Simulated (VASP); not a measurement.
# FeO: DFT+U ground state, by Hubbard U and LDAUTYPE

FeO, Fm-3m (no. 225), 4 atoms in the cell.

| Hubbard U (eV) | LDAUTYPE | Hund's J (eV) | Form of DFT+U | Gap (eV) | Largest site moment (muB) | Time (s) |
|---|---|---|---|---|---|---|
| Fe shell d, U 3.5 | 1 | 0.5 | Liechtenstein, U + J and J | 0.00 | 3.65 | 55 |
| Fe shell d, U 3 | 1 | – | Liechtenstein, J = 0 | 0.00 | 3.65 | 56 |
| Fe shell d, U 3.5 | 2 | 0.5 | Dudarev, U + J and J | 0.00 | 3.65 | 55 |
| Fe shell d, U 3 | 2 | – | Dudarev, U alone | 0.00 | 3.65 | 60 |
| Fe shell d, U 3, O shell p, U 4 | 2 | – | Dudarev, U on the anion p shell too | 0.00 | 3.66 | 56 |
| Fe shell d, U 3.5 | 4 | 0.5 | type 4, U + J and J | 0.00 | 3.47 | 62 |
| – | – | – | none | 0.00 | 3.43 | 51 |

Limits: Total energies under different U or different forms can't be compared; magnetic orders weren't compared, so this needn't be the magnetic ground state; rows 1, 2, 3, 4, 5, 6: where a partly filled shell comes out metallic, symmetry may have kept it evenly filled; a lower state with a gap may exist.

## Input of the first row

INCAR:
```
ALGO     = Normal         # electronic algorithm
AMIX     = 0.2          
AMIX_MAG = 0.8          
BMIX     = 1E-4         
BMIX_MAG = 1E-4         
EDIFF    = 1E-6           # SCF threshold, eV
ENCUT    = 520            # plane-wave cutoff, eV
GGA      = PE             # functional
ISIF     = 2              # what is computed and relaxed
ISMEAR   = 0              # smearing method
ISPIN    = 2              # spin polarisation
LASPH    = T              # aspherical terms in the spheres
LCHARG   = F              # write CHGCAR
LDAU     = T              # DFT+U
LDAUJ    = 0.5 0        
LDAUL    = 2 -1           # shell
LDAUPRINT= 1            
LDAUTYPE = 1            
LDAUU    = 3.5 0          # U, eV
LMAXMIX  = 4              # l up to which the mixer works
LORBIT   = 11             # projections on sites
LREAL    = F              # projectors in reciprocal space
LWAVE    = F              # write WAVECAR
MAGMOM   = 4 -4 0 0       # initial moments
NELM     = 200            # most SCF steps
PREC     = Accurate       # precision mode
SIGMA    = 0.05           # smearing width, eV
```

KPOINTS:
```
k-points
0
Gamma
  9 9 9
```

POSCAR:
```
FeO
1.0
    0.0000000000      2.1554000000      2.1554000000
    2.1554000000      0.0000000000      2.1554000000
    2.1554000000      4.3108000000     -2.1554000000
Fe O
2 2
Direct
    0.0000000000      0.0000000000      0.0000000000
    0.0000000000      0.5000000000      0.5000000000
    0.5000000000      0.7500000000      0.2500000000
    0.5000000000      0.2500000000      0.7500000000
```

Commands:
```
cat potpaw_PBE.64/Fe/POTCAR potpaw_PBE.64/O/POTCAR > POTCAR
mpirun -np 4 vasp_std > vasp.out
```

Changes of the last row against the first:
```
- LDAU = True
- LDAUTYPE = 1
- LDAUL = 2 -1
- LDAUU = 3.5 0
- LDAUJ = 0.5 0
- LDAUPRINT = 1
```

VASP 6.6.1 took 55 s on 4 cores (AMD EPYC 7R43 (Zen 3)), a shared host.
